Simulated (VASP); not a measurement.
# K in VASP: single point with LDA

Aim: the single point of K with LDA.

Everything below comes from runs of VASP 6.6.1. Logs are shortened: lines on timing, memory, paths and dates and some standing lists are left out, and cuts for length are marked.

### 1 The cell of the first run

The cell holds a slab with vacuum, 4 atoms: a = 5.225 Å, b = 5.225 Å, c = 20.837 Å, α = 90.00°, β = 90.00°, γ = 90.00°.

### 2 Single point, LDA

Input file INCAR:

```
ALGO = Normal
EDIFF = 1E-6
ENCUT = 520
GGA = CA
ISIF = 2
ISMEAR = -1
LASPH = True
LCHARG = False
LREAL = False
LWAVE = False
NBANDS = 26
NELM = 60
PREC = Accurate
SIGMA = 0.05
```

Input file KPOINTS:

```
k-points
0
Gamma
  6 6 1
```

Input file POSCAR:

```
K
1.0
    5.2250000000      0.0000000000      0.0000000000
    0.0000000000      5.2250000000      0.0000000000
    0.0000000000      0.0000000000     20.8375000000
K
4
Direct
    1.0000000000      1.0000000000      0.6777782096
    0.5000000000      0.5000000000      0.5626874630
    1.0000000000      1.0000000000      0.4373125370
    0.5000000000      0.5000000000      0.3222217904
```

Potentials or basis: VASP PAW LDA potentials, release 64 (K_sv).

The run is started by

```console
$ cat potpaw_LDA.64/K_sv/POTCAR > POTCAR
$ mpirun -np 1 vasp_std > vasp.out
```

OUTCAR:

```text
EDIFF = 1E-6
   ENCUT = 520
   GGA = CA
   ISIF = 2
   ISMEAR = -1
   LASPH = True
   LREAL = False
   NELM = 60
   PREC = Accurate

 ion  position               nearest neighbor table
   1  0.000  0.000  0.678-
   2  0.500  0.500  0.563-
   3  0.000  0.000  0.437-
   4  0.500  0.500  0.322-

  LATTYP: Found a simple tetragonal cell.
 ALAT       =     5.2250000000
 C/A-ratio  =     3.9880382775

  Lattice vectors:

 A1 = (   5.2250000000,   0.0000000000,   0.0000000000)
 A2 = (   0.0000000000,   5.2250000000,   0.0000000000)
 A3 = (   0.0000000000,   0.0000000000,  20.8375000000)

Analysis of symmetry for initial positions (statically):
=====================================================================
 Subroutine PRICEL returns:
 Original cell was already a primitive cell.

 Routine SETGRP: Setting up the symmetry group for a
 simple tetragonal supercell.

 Subroutine GETGRP returns: Found 16 space group operations
 (whereof  8 operations were pure point group operations)
 out of a pool of 16 trial point group operations.

The static configuration has the point symmetry C_4v.
 The point group associated with its full space group is D_4h.

Analysis of symmetry for dynamics (positions and initial velocities):
=====================================================================
 Subroutine PRICEL returns:
 Original cell was already a primitive cell.

 Routine SETGRP: Setting up the symmetry group for a
 simple tetragonal supercell.

 Subroutine GETGRP returns: Found 16 space group operations
 (whereof  8 operations were pure point group operations)
 out of a pool of 16 trial point group operations.

The dynamic configuration has the point symmetry C_4v.
 The point group associated with its full space group is D_4h.

 Subroutine INISYM returns: Found 16 space group operations
 (whereof  8 operations are pure point group operations),
 and found     1 'primitive' translations

----------------------------------------------------------------------------------------

[... 71 lines left out ...]
 SYSTEM =  unknown system
   PREC   = accura    normal or accurate (medium, high low for compatibility)
   ISTART =      0    job   : 0-new  1-cont  2-samecut
   ICHARG =      2    charge: 1-file 2-atom 10-const
   ISPIN  =      1    spin polarized calculation?
   LNONCOLLINEAR =      F non collinear calculations
   LSORBIT =      F    spin-orbit coupling
   LASPH  =      T    aspherical Exc in radial PAW
   ENCUT  =  520.0 eV  38.22 Ry    6.18 a.u.   9.72  9.72 38.74*2*pi/ulx,y,z
   NELM   =     60;   NELMIN=  2; NELMDL= -5     # of ELM steps
   EDIFF  = 0.1E-05   stopping-criterion for ELM
   LREAL  =      F    real-space projection
   EDIFFG = 0.1E-04   stopping-criterion for IOM
   NSW    =      0    number of steps for IOM
   IBRION =     -1    ionic relax: 0-MD 1-quasi-New 2-CG
   NFREE  =      0    steps in history (QN), initial steepest desc. (CG)
   ISIF   =      2    stress and relaxation
   ISYM   =      2    0-nonsym 1-usesym 2-fastsym
   POTIM  = 0.5000    time-step for ionic-motion
   TEBEG  =    0.0;   TEEND  =   0.0 temperature during run
   PSTRESS=    0.0 pullay stress
   NELECT =      36.0000    total number of electrons
   NUPDOWN=      -1.0000    fix difference up-down
   EMIN   =  10.00;   EMAX   =-10.00  energy-range for DOS
   EFERMI =   0.00;   METHOD = LEGACY
   ISMEAR =    -1;   SIGMA  =   0.05  broadening in eV -4-tet -1-fermi 0-gaus
   EFERMI_NEDOS =   21; number of points for ismear=-14 and -15
   IALGO  =     38    algorithm
   IMIX   =      4    mixing-type and parameters
     AMIX     =   0.40;   BMIX     =  1.00
     AMIX_MAG =   1.60;   BMIX_MAG =  1.00
  volume/ion in A,a.u.               =     142.22       959.74
  Fermi-wavevector in a.u.,A,eV,Ry     =   0.652383  1.232826  5.790696  0.425604
  Thomas-Fermi vector in A             =   1.722286
   LORBIT       =      0    0 simple, 1 ext, 2 COOP (PROOUT), +10 PAW based schemes
   GGA     = CA    functional components
   LHFCALC =     F    Hartree Fock is set to
   AEXX    =    0.0000 exact exchange contribution
   IVDW    =     0    specifies the selected vdW correction
   LEPSILON=     F    determine dielectric tensor
   LRPA    =     F    only Hartree local field effects (RPA)
 non-spin polarized calculation
  energy-cutoff  :      520.00
  volume of cell :      568.88
 maximum number of plane-waves:     15377
 NGX is ok and might be reduce to    40
   NGX = 19   NGY = 19   NGZ = 77

 number of electron      35.9999995 magnetization

 Free energy of the ion-electron system (eV)
  ---------------------------------------------------
  ext. energy  EPLUGINS =         0.00000000
  ---------------------------------------------------
  free energy    TOTEN  =        -4.14947909 eV

  energy without entropy =       -4.10974351  energy(sigma->0) =       -4.12961130

 E-fermi :  -1.2345     XC(G=0):  -3.6511

 val. band max:       -1.2971010770   @ k =   0.3333   0.3333   0.0000
 cond. band min:      -1.2171840740   @ k =   0.5000   0.3333   0.0000
 fundamental gap:      0.0799170029
 Fermi energy:        -1.2344960453

 k-point     1 :       0.0000    0.0000    0.0000
  band No.  band energies     occupation
      1     -33.3818      2.00000
      2     -33.3817      2.00000
      3     -33.0365      2.00000
      4     -33.0319      2.00000
      5     -17.1026      2.00000
      6     -17.1018      2.00000
[... 279 lines left out ...]
     25       0.7220      0.00000
     26       0.7220      0.00000

------------------------ aborting loop because EDIFF is reached ----------------------------------------

  FORCE on cell =-STRESS in cart. coord.  units (eV):
  Direction    XX          YY          ZZ          XY          YZ          ZX
  --------------------------------------------------------------------------------------
  -------------------------------------------------------------------------------------
  Total       -0.8925603     -0.8925603     -0.2033755      0.0000000      0.0000000      0.0000000
  in kB       -2.5137955     -2.5137955     -0.5727843      0.0000000      0.0000000      0.0000000
  external PRESSURE =      -1.8667917 kB  Pullay stress =       0.0000000 kB

 VOLUME and BASIS-vectors are now :
 -----------------------------------------------------------------------------
  energy-cutoff  :      520.00
  volume of cell :      568.88
      direct lattice vectors                 reciprocal lattice vectors
     5.225000000  0.000000000  0.000000000     0.191387560  0.000000000  0.000000000
     0.000000000  5.225000000  0.000000000     0.000000000  0.191387560  0.000000000
     0.000000000  0.000000000 20.837500000     0.000000000  0.000000000  0.047990402

 POSITION                                       TOTAL-FORCE (eV/Angst)
 -----------------------------------------------------------------------------------
      0.00000      0.00000     14.12320         0.000000     -0.000000      0.000119
      2.61250      2.61250     11.72500         0.000000     -0.000000     -0.066598
      0.00000      0.00000      9.11250         0.000000      0.000000      0.066598
      2.61250      2.61250      6.71430         0.000000     -0.000000     -0.000119
 -----------------------------------------------------------------------------------
    total drift:                               -0.000000     -0.000000      0.000000

  FREE ENERGIE OF THE ION-ELECTRON SYSTEM (eV)
  ---------------------------------------------------
  free  energy   TOTEN  =        -4.1494790914 eV

  energy  without entropy=       -4.1097435061  energy(sigma->0) =       -4.12961130
```

It took 1.9 min on 1 thread of Intel Xeon 6975P-C (Granite Rapids), shared host; peak memory 0.44 GiB.

What came out:

* Free energy: -4.1495 eV
* Largest force: 0.067 eV/Å
* Band gap on the k mesh: zero (band 18 reaches -0.66 eV, above the bottom of band 19 at -1.52 eV)

Forces on the atoms (eV/Å):
```
K    0.000  0.000  0.000
K    0.000  0.000 -0.067
K    0.000  0.000  0.067
K    0.000  0.000  0.000
```
